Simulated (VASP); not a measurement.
# Ti2AlC (P6_3/mmc) in VASP: a series of runs

The runs below take Ti2AlC through single point, with PBEsol.

Everything below comes from runs of VASP 6.6.1. Logs are shortened: lines on timing, memory, paths and dates and some standing lists are left out, and cuts for length are marked.

### 1 The cell of the first run

It takes space group P6_3/mmc (No. 194, hexagonal). Conventional cell: a = 3.083 Å, b = 3.083 Å, c = 13.545 Å, α = 90.00°, β = 90.00°, γ = 120.00°. Within 2.9 Å of Ti (site symmetry 3m) lie 3 C at 2.11 Å and 3 Ti at 2.87 Å and 3 Al at 2.88 Å. Al (site symmetry -6m2) has 6 Ti at 2.88 Å and 6 Al at 3.08 Å and 6 C at 3.83 Å within 3.9 Å. C (site symmetry -3m) has 6 Ti at 2.11 Å within 2.8 Å.

### 2 Single point, PBEsol (biaxial strain in the a-b plane: +1.5 %, then relaxed in part)

Contents of INCAR:

```
  ALGO = Normal
  EDIFF = 1E-7
  ENCUT = 520
  GGA = PS
  ISIF = 2
  ISMEAR = 0
  LASPH = T
  LCHARG = F
  LREAL = F
  LWAVE = F
  NBANDS = 41
  NELM = 80
  PREC = Accurate
  SIGMA = 0.1
```

Contents of KPOINTS:

```
k-points
0
Gamma
  12 12 4
```

Contents of POSCAR:

```
Ti2AlC
1.0
    3.0834785327      0.0000000000      0.0000000000
   -1.5417392663      2.6703707413      0.0000000000
    0.0000000000      0.0000000000     13.5453284333
Ti Al C
4 2 2
Direct
    0.3333333333      0.6666666667      0.0829557567
    0.6666666667      0.3333333333      0.5829557567
    0.6666666667      0.3333333333      0.9170442433
    0.3333333333      0.6666666667      0.4170442433
    0.3333333333      0.6666666667      0.7500000000
    0.6666666667      0.3333333333      0.2500000000
    0.0000000000      0.0000000000      0.0000000000
    0.0000000000      0.0000000000      0.5000000000
```

Potentials or basis: VASP PAW PBE potentials, release 64 (Ti_sv, Al, C).

On the command line:

```
$ cat potpaw_PBE.64/Ti_sv/POTCAR potpaw_PBE.64/Al/POTCAR potpaw_PBE.64/C/POTCAR > POTCAR
$ mpirun -np 1 vasp_std > vasp.out
```

OUTCAR:

```text
EDIFF = 1E-7
   ENCUT = 520
   GGA = PS
   ISIF = 2
   ISMEAR = 0
   LASPH = T
   LREAL = F
   NELM = 80
   PREC = Accurate

 ion  position               nearest neighbor table
   1  0.333  0.667  0.083-   7 2.11   7 2.11   7 2.11   3 2.87   3 2.87   3 2.87   6 2.88   6 2.88
                             6 2.88
   2  0.667  0.333  0.583-   8 2.11   8 2.11   8 2.11   4 2.87   4 2.87   4 2.87   5 2.88   5 2.88
                             5 2.88
   3  0.667  0.333  0.917-   7 2.11   7 2.11   7 2.11   1 2.87   1 2.87   1 2.87   5 2.88   5 2.88
                             5 2.88
   4  0.333  0.667  0.417-   8 2.11   8 2.11   8 2.11   2 2.87   2 2.87   2 2.87   6 2.88   6 2.88
                             6 2.88
   5  0.333  0.667  0.750-   2 2.88   3 2.88   2 2.88   3 2.88   2 2.88   3 2.88
   6  0.667  0.333  0.250-   1 2.88   4 2.88   1 2.88   4 2.88   1 2.88   4 2.88
   7  0.000  0.000  0.000-   1 2.11   3 2.11   1 2.11   3 2.11   3 2.11   1 2.11
   8  0.000  0.000  0.500-   2 2.11   4 2.11   4 2.11   2 2.11   2 2.11   4 2.11

  LATTYP: Found a hexagonal cell.
 ALAT       =     3.0834785327
 C/A-ratio  =     4.3928726241

  Lattice vectors:

 A1 = (   3.0834785327,   0.0000000000,   0.0000000000)
 A2 = (  -1.5417392663,   2.6703707413,   0.0000000000)
 A3 = (   0.0000000000,   0.0000000000,  13.5453284333)

Analysis of symmetry for initial positions (statically):
=====================================================================
 Subroutine PRICEL returns:
 Original cell was already a primitive cell.

 Routine SETGRP: Setting up the symmetry group for a
 hexagonal supercell.

 Subroutine GETGRP returns: Found 24 space group operations
 (whereof 12 operations were pure point group operations)
 out of a pool of 24 trial point group operations.

The static configuration has the point symmetry D_3d.
 The point group associated with its full space group is D_6h.

Analysis of symmetry for dynamics (positions and initial velocities):
=====================================================================
 Subroutine PRICEL returns:
 Original cell was already a primitive cell.

 Routine SETGRP: Setting up the symmetry group for a
 hexagonal supercell.

 Subroutine GETGRP returns: Found 24 space group operations
 (whereof 12 operations were pure point group operations)
 out of a pool of 24 trial point group operations.

The dynamic configuration has the point symmetry D_3d.
 The point group associated with its full space group is D_6h.

 Subroutine INISYM returns: Found 24 space group operations
 (whereof 12 operations are pure point group operations),
 and found     1 'primitive' translations

----------------------------------------------------------------------------------------

                                     Primitive cell

  volume of cell :     111.5327

  direct lattice vectors                    reciprocal lattice vectors
     3.083478533  0.000000000  0.000000000     0.324309052  0.187239919  0.000000000
    -1.541739266  2.670370741  0.000000000     0.000000000  0.374479837  0.000000000
     0.000000000  0.000000000 13.545328433     0.000000000  0.000000000  0.073826191

  length of vectors
     3.083478533  3.083478533 13.545328433     0.374479837  0.374479837  0.073826191

  position of ions in fractional coordinates (direct lattice)
     0.333333333  0.666666667  0.082955757
     0.666666667  0.333333333  0.582955757
     0.666666667  0.333333333  0.917044243
     0.333333333  0.666666667  0.417044243
     0.333333333  0.666666667  0.750000000
     0.666666667  0.333333333  0.250000000
     0.000000000  0.000000000  0.000000000
     0.000000000  0.000000000  0.500000000

  ion indices of the primitive-cell ions
   primitive index   ion index
                 1           1
                 2           2
                 3           3
                 4           4
                 5           5
                 6           6
                 7           7
                 8           8

----------------------------------------------------------------------------------------

 KPOINTS: k-points

Automatic generation of k-mesh.
 Grid dimensions read from file:
 generate k-points for:   12   12    4

 Generating k-lattice:

  Cartesian coordinates                     Fractional coordinates (reciprocal lattice)
     0.027025754  0.015603327  0.000000000     0.083333333  0.000000000  0.000000000
     0.000000000  0.031206653  0.000000000     0.000000000  0.083333333  0.000000000
     0.000000000  0.000000000  0.018456548     0.000000000  0.000000000  0.250000000

  Length of vectors
     0.031206653  0.031206653  0.018456548

  Shift w.r.t. Gamma in fractional coordinates (k-lattice)
     0.000000000  0.000000000  0.000000000

 Subroutine IBZKPT returns following result:
 ===========================================

 Found     57 irreducible k-points:

 Following reciprocal coordinates:
            Coordinates               Weight
  0.000000  0.000000  0.000000      1.000000
  0.083333  0.000000  0.000000      6.000000
  0.166667  0.000000  0.000000      6.000000
  0.250000  0.000000  0.000000      6.000000
  0.333333  0.000000  0.000000      6.000000
  0.416667  0.000000  0.000000      6.000000
[... 16 lines left out ...]
  0.250000  0.000000  0.250000     12.000000
  0.333333  0.000000  0.250000     12.000000
 [... further k-points ...]
   k-points           NKPTS =     57   k-points in BZ     NKDIM =     57   number of bands    NBANDS=     41
   number of dos      NEDOS =    301   number of ions     NIONS =      8
   total plane-waves  NPLWV =  62208
   dimension x,y,z NGX =    24 NGY =   24 NGZ =  108
   dimension x,y,z NGXF=    48 NGYF=   48 NGZF=  216
   ions per type =               4   2   2
   NGX,Y,Z   is equivalent  to a cutoff of  12.94, 12.94, 13.26 a.u.
   NGXF,Y,Z  is equivalent  to a cutoff of  25.88, 25.88, 26.51 a.u.
 SYSTEM =  unknown system
   PREC   = accura    normal or accurate (medium, high low for compatibility)
   ISTART =      0    job   : 0-new  1-cont  2-samecut
   ICHARG =      2    charge: 1-file 2-atom 10-const
   ISPIN  =      1    spin polarized calculation?
   LNONCOLLINEAR =      F non collinear calculations
   LSORBIT =      F    spin-orbit coupling
   LASPH  =      T    aspherical Exc in radial PAW
   ENCUT  =  520.0 eV  38.22 Ry    6.18 a.u.   5.73  5.73 25.19*2*pi/ulx,y,z
   NELM   =     80;   NELMIN=  2; NELMDL= -5     # of ELM steps
   EDIFF  = 0.1E-06   stopping-criterion for ELM
   LREAL  =      F    real-space projection
   EDIFFG = 0.1E-05   stopping-criterion for IOM
   NSW    =      0    number of steps for IOM
   IBRION =     -1    ionic relax: 0-MD 1-quasi-New 2-CG
   NFREE  =      0    steps in history (QN), initial steepest desc. (CG)
   ISIF   =      2    stress and relaxation
   ISYM   =      2    0-nonsym 1-usesym 2-fastsym
   POTIM  = 0.5000    time-step for ionic-motion
   TEBEG  =    0.0;   TEEND  =   0.0 temperature during run
   PSTRESS=    0.0 pullay stress
   NELECT =      62.0000    total number of electrons
   NUPDOWN=      -1.0000    fix difference up-down
   EMIN   =  10.00;   EMAX   =-10.00  energy-range for DOS
   EFERMI =   0.00;   METHOD = LEGACY
   ISMEAR =     0;   SIGMA  =   0.10  broadening in eV -4-tet -1-fermi 0-gaus
   EFERMI_NEDOS =   21; number of points for ismear=-14 and -15
   IALGO  =     38    algorithm
   IMIX   =      4    mixing-type and parameters
     AMIX     =   0.40;   BMIX     =  1.00
     AMIX_MAG =   1.60;   BMIX_MAG =  1.00
  volume/ion in A,a.u.               =      13.94        94.08
  Fermi-wavevector in a.u.,A,eV,Ry     =   1.346082  2.543725 24.652881  1.811936
  Thomas-Fermi vector in A             =   2.473942
   LORBIT       =      0    0 simple, 1 ext, 2 COOP (PROOUT), +10 PAW based schemes
   GGA     = PS    functional components
   LHFCALC =     F    Hartree Fock is set to
   AEXX    =    0.0000 exact exchange contribution
   IVDW    =     0    specifies the selected vdW correction
   LEPSILON=     F    determine dielectric tensor
   LRPA    =     F    only Hartree local field effects (RPA)
 non-spin polarized calculation
 Gauss-broadening in eV      SIGMA  =   0.10
  energy-cutoff  :      520.00
  volume of cell :      111.53
 maximum number of plane-waves:      3026
 NGX is ok and might be reduce to    24
   NGX = 11   NGY = 11   NGZ = 51

 number of electron      61.9999984 magnetization

 Free energy of the ion-electron system (eV)
  ---------------------------------------------------
  ext. energy  EPLUGINS =         0.00000000
  ---------------------------------------------------
  free energy    TOTEN  =       -66.82762951 eV

  energy without entropy =      -66.81597839  energy(sigma->0) =      -66.82180395

 E-fermi :   7.8427     XC(G=0): -11.4860

 val. band max:        7.8376326052   @ k =   0.2500   0.0833   0.0000
 cond. band min:       7.8685536373   @ k =   0.2500   0.0833   0.2500
 fundamental gap:      0.0309210320
 Fermi energy:         7.8426582511

 k-point     1 :       0.0000    0.0000    0.0000
  band No.  band energies     occupation
      1     -48.4393      2.00000
      2     -48.4392      2.00000
      3     -48.3581      2.00000
      4     -48.3581      2.00000
      5     -25.0794      2.00000
      6     -25.0769      2.00000
[... 33 lines left out ...]
     40      10.5552      0.00000
     41      10.6159      0.00000

 k-point     2 :       0.0833    0.0000    0.0000
  band No.  band energies     occupation
      1     -48.4351      2.00000
      2     -48.4350      2.00000
      3     -48.3564      2.00000
      4     -48.3563      2.00000
      5     -25.0725      2.00000
      6     -25.0701      2.00000
[... 957 lines left out ...]
     40      10.7819      0.00000
     41      10.7905      0.00000

 k-point    24 :       0.3333    0.0000    0.2500
  band No.  band energies     occupation
      1     -48.3888      2.00000
      2     -48.3888      2.00000
      3     -48.3419      2.00000
      4     -48.3419      2.00000
      5     -25.0184      2.00000
      6     -25.0176      2.00000
[... 33 lines left out ...]
     40      10.7040      0.00000
     41      10.8275      0.00000

 [... further k-points ...]

------------------------ aborting loop because EDIFF is reached ----------------------------------------

  FORCE on cell =-STRESS in cart. coord.  units (eV):
  Direction    XX          YY          ZZ          XY          YZ          ZX
  --------------------------------------------------------------------------------------
  -------------------------------------------------------------------------------------
  Total       -3.4390150     -3.4390150      0.1012702     -0.0000000      0.0000000      0.0000000
  in kB      -49.4017833    -49.4017833      1.4547566     -0.0000000      0.0000000      0.0000000
  external PRESSURE =     -32.4496033 kB  Pullay stress =       0.0000000 kB

 VOLUME and BASIS-vectors are now :
 -----------------------------------------------------------------------------
  energy-cutoff  :      520.00
  volume of cell :      111.53
      direct lattice vectors                 reciprocal lattice vectors
     3.083478533  0.000000000  0.000000000     0.324309052  0.187239919  0.000000000
    -1.541739266  2.670370741  0.000000000     0.000000000  0.374479837  0.000000000
     0.000000000  0.000000000 13.545328433     0.000000000  0.000000000  0.073826191

 POSITION                                       TOTAL-FORCE (eV/Angst)
 -----------------------------------------------------------------------------------
     -0.00000      1.78025      1.12366         0.000000     -0.000000      0.017214
      1.54174      0.89012      7.89633        -0.000000     -0.000000      0.017214
      1.54174      0.89012     12.42167        -0.000000      0.000000     -0.017214
     -0.00000      1.78025      5.64900         0.000000      0.000000     -0.017214
     -0.00000      1.78025     10.15900         0.000000      0.000000      0.000000
      1.54174      0.89012      3.38633         0.000000      0.000000      0.000000
      0.00000      0.00000      0.00000         0.000000      0.000000      0.000000
      0.00000      0.00000      6.77266         0.000000      0.000000      0.000000
 -----------------------------------------------------------------------------------
    total drift:                               -0.000000      0.000000     -0.000000

  FREE ENERGIE OF THE ION-ELECTRON SYSTEM (eV)
  ---------------------------------------------------
  free  energy   TOTEN  =       -66.8276295056 eV

  energy  without entropy=      -66.8159783899  energy(sigma->0) =      -66.82180395
```

Wall time 4.3 min (1 thread of Intel Xeon Platinum 8259CL at 2.50GHz (Skylake/Cascade Lake), shared host); peak memory 0.37 GiB.

Results:

```yaml
Free_energy: -66.8276 eV
Pressure: -3.2 GPa
Largest_force: 0.017 eV/Å
Band_gap_on_the_k_mesh: zero (bands 31 and 32 overlap by 1.66 eV)
```

Forces on the atoms (eV/Å):
```
Ti   0.000  0.000  0.017
Ti   0.000  0.000  0.017
Ti   0.000  0.000 -0.017
Ti   0.000  0.000 -0.017
Al   0.000  0.000  0.000
Al   0.000  0.000  0.000
C    0.000  0.000  0.000
C    0.000  0.000  0.000
```

Caveat: the cell differs from its parent crystal (biaxial strain in the a-b plane: +1.5 %, then relaxed in part); the cell stands under tension; the PAW data sets were made with another functional, which shifts forces and pressure a little.

### 3 Single point, PBEsol (biaxial strain in the a-b plane: +3.0 %)

Contents of INCAR:

```
PREC = Accurate ; ENCUT = 520
EDIFF = 1E-6 ; ISMEAR = 0
SIGMA = 0.1 ; LREAL = F
LASPH = T ; NELM = 80
ALGO = Normal ; ISIF = 2
LWAVE = F ; LCHARG = F
GGA = PS ; NBANDS = 41
```

Contents of KPOINTS:

```
regular mesh
0
Gamma
  12 12 4
```

POSCAR: that of step 2 with these lines changed.

```diff
@@ -2,5 +2,5 @@
 1.0
-    3.0834785327      0.0000000000      0.0000000000
-   -1.5417392663      2.6703707413      0.0000000000
-    0.0000000000      0.0000000000     13.5453284333
+    3.1290471810      0.0000000000      0.0000000000
+   -1.5645235905      2.7098343483      0.0000000000
+    0.0000000000      0.0000000000     13.3910432170
 Ti Al C
```

Potentials or basis: VASP PAW PBE potentials, release 64 (Ti_sv, Al, C).

On the command line:

```
$ cat potpaw_PBE.64/Ti_sv/POTCAR potpaw_PBE.64/Al/POTCAR potpaw_PBE.64/C/POTCAR > POTCAR
$ mpirun -np 1 vasp_std > vasp.out
```

OUTCAR:

```text
PREC = Accurate
   ENCUT = 520
   EDIFF = 1E-6
   ISMEAR = 0
   LREAL = F
   LASPH = T
   NELM = 80
   ISIF = 2
   GGA = PS

 ion  position               nearest neighbor table
   1  0.333  0.667  0.083-   7 2.12   7 2.12   7 2.12   3 2.86   3 2.86   3 2.86   6 2.88   6 2.88
                             6 2.88
   2  0.667  0.333  0.583-   8 2.12   8 2.12   8 2.12   4 2.86   4 2.86   4 2.86   5 2.88   5 2.88
                             5 2.88
   3  0.667  0.333  0.917-   7 2.12   7 2.12   7 2.12   1 2.86   1 2.86   1 2.86   5 2.88   5 2.88
                             5 2.88
   4  0.333  0.667  0.417-   8 2.12   8 2.12   8 2.12   2 2.86   2 2.86   2 2.86   6 2.88   6 2.88
                             6 2.88
   5  0.333  0.667  0.750-   2 2.88   3 2.88   2 2.88   3 2.88   2 2.88   3 2.88
   6  0.667  0.333  0.250-   1 2.88   4 2.88   1 2.88   4 2.88   1 2.88   4 2.88
   7  0.000  0.000  0.000-   1 2.12   3 2.12   1 2.12   3 2.12   3 2.12   1 2.12
   8  0.000  0.000  0.500-   2 2.12   4 2.12   4 2.12   2 2.12   2 2.12   4 2.12

  LATTYP: Found a hexagonal cell.
 ALAT       =     3.1290471810
 C/A-ratio  =     4.2795913396

  Lattice vectors:

[... 201 lines left out ...]
  band No.  band energies     occupation
      1     -48.6776      2.00000
      2     -48.6775      2.00000
      3     -48.5965      2.00000
      4     -48.5964      2.00000
      5     -25.2979      2.00000
      6     -25.2953      2.00000
[... 1045 lines left out ...]
     40      10.5294      0.00000
     41      10.5420      0.00000

 [... further k-points ...]

------------------------ aborting loop because EDIFF is reached ----------------------------------------

  FORCE on cell =-STRESS in cart. coord.  units (eV):
  Direction    XX          YY          ZZ          XY          YZ          ZX
  --------------------------------------------------------------------------------------
  -------------------------------------------------------------------------------------
  Total       -6.5380178     -6.5380178      0.9153799      0.0000000      0.0000000      0.0000000
  in kB      -92.2544691    -92.2544691     12.9164353      0.0000000      0.0000000      0.0000000
  external PRESSURE =     -57.1975010 kB  Pullay stress =       0.0000000 kB

 VOLUME and BASIS-vectors are now :
 -----------------------------------------------------------------------------
  energy-cutoff  :      520.00
  volume of cell :      113.55
      direct lattice vectors                 reciprocal lattice vectors
     3.129047181  0.000000000  0.000000000     0.319586105  0.184513124  0.000000000
    -1.564523590  2.709834348  0.000000000     0.000000000  0.369026247  0.000000000
     0.000000000  0.000000000 13.391043217     0.000000000  0.000000000  0.074676781

 POSITION                                       TOTAL-FORCE (eV/Angst)
 -----------------------------------------------------------------------------------
     -0.00000      1.80656      1.11086        -0.000000      0.000000     -0.003944
      1.56452      0.90328      7.80639         0.000000      0.000000     -0.003944
      1.56452      0.90328     12.28018         0.000000     -0.000000      0.003944
     -0.00000      1.80656      5.58466        -0.000000      0.000000      0.003944
     -0.00000      1.80656     10.04328        -0.000000     -0.000000     -0.000000
      1.56452      0.90328      3.34776        -0.000000     -0.000000     -0.000000
      0.00000      0.00000      0.00000        -0.000000     -0.000000     -0.000000
      0.00000      0.00000      6.69552        -0.000000     -0.000000     -0.000000
 -----------------------------------------------------------------------------------
    total drift:                                0.000000     -0.000000      0.000000

  FREE ENERGIE OF THE ION-ELECTRON SYSTEM (eV)
  ---------------------------------------------------
  free  energy   TOTEN  =       -66.6755489919 eV

  energy  without entropy=      -66.6632161481  energy(sigma->0) =      -66.66938257
```

Wall time 3.6 min (1 thread of Intel Xeon Platinum 8259CL at 2.50GHz (Skylake/Cascade Lake), shared host); peak memory 0.36 GiB.

What came out:

| Item | Value |
| --- | --- |
| Free energy | -66.6755 eV |
| Pressure | -5.7 GPa |
| Largest force | 0.004 eV/Å |
| Band gap on the k mesh | zero (bands 31 and 32 overlap by 1.64 eV) |

Forces in eV/Å, atoms in the order of the input:
```
Ti   0.000  0.000 -0.004
Ti   0.000  0.000 -0.004
Ti   0.000  0.000  0.004
Ti   0.000  0.000  0.004
Al   0.000  0.000  0.000
Al   0.000  0.000  0.000
C    0.000  0.000  0.000
C    0.000  0.000  0.000
```

Caveat: the cell differs from its parent crystal (biaxial strain in the a-b plane: +3.0 %); the cell stands under tension; the PAW data sets were made with another functional, which shifts forces and pressure a little.
